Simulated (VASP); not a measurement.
Here is a VASP 6.6.1 calculation.

File INCAR:

```
PREC = Accurate
ENCUT = 520
EDIFF = 1E-7
ISMEAR = -1
SIGMA = 0.05
LREAL = F
LASPH = T
NELM = 60
ALGO = Normal
ISIF = 2
LWAVE = F
LCHARG = F
LDIPOL = T
IDIPOL = 3
DIPOL = 0.5 0.5 0.500
GGA = PE
EFIELD = 0.3
LVHAR = T
LVACPOTAV = T
```

The input KPOINTS:

```
Automatic mesh
0
Gamma
  7 7 1
```

The input POSCAR:

```
In4Te3
1.0
    3.6100000000      0.0000000000      0.0000000000
    0.0000000000      3.6100000000      0.0000000000
    0.0000000000      0.0000000000     25.8300000000
In Te
4 3
Direct
    0.0000000000      0.0000000000      0.2903600465
    0.0000000000      0.0000000000      0.4301200155
    0.0000000000      0.0000000000      0.5698799845
    0.0000000000      0.0000000000      0.7096399535
    0.5000000000      0.5000000000      0.3602400310
    0.5000000000      0.5000000000      0.5000000000
    0.5000000000      0.5000000000      0.6397599690
```

Potentials or basis: VASP PAW PBE potentials, release 64 (In_d, Te).

Run with:

```bash
$ cat potpaw_PBE.64/In_d/POTCAR potpaw_PBE.64/Te/POTCAR > POTCAR
$ mpirun -np 1 vasp_std > vasp.out
```

Question: Predict the largest force.

Answer: 0.824 eV/Å.

Question: What does it give for the band gap on the k mesh?

Answer: None (metal or under the smearing width).

Forces in eV/Å, atoms in the order of the input:
```
In   0.000  0.000 -0.824
In   0.000  0.000  0.050
In   0.000  0.000 -0.063
In   0.000  0.000  0.776
Te   0.000  0.000 -0.364
Te   0.000  0.000 -0.009
Te   0.000  0.000  0.432
```

The run has no spin-orbit coupling, so splittings on Te are missing.

The VASP run behind this took 11 min of wall time on one MPI rank of Intel Xeon Platinum 8259CL (Skylake/Cascade Lake). The host was shared with other jobs.
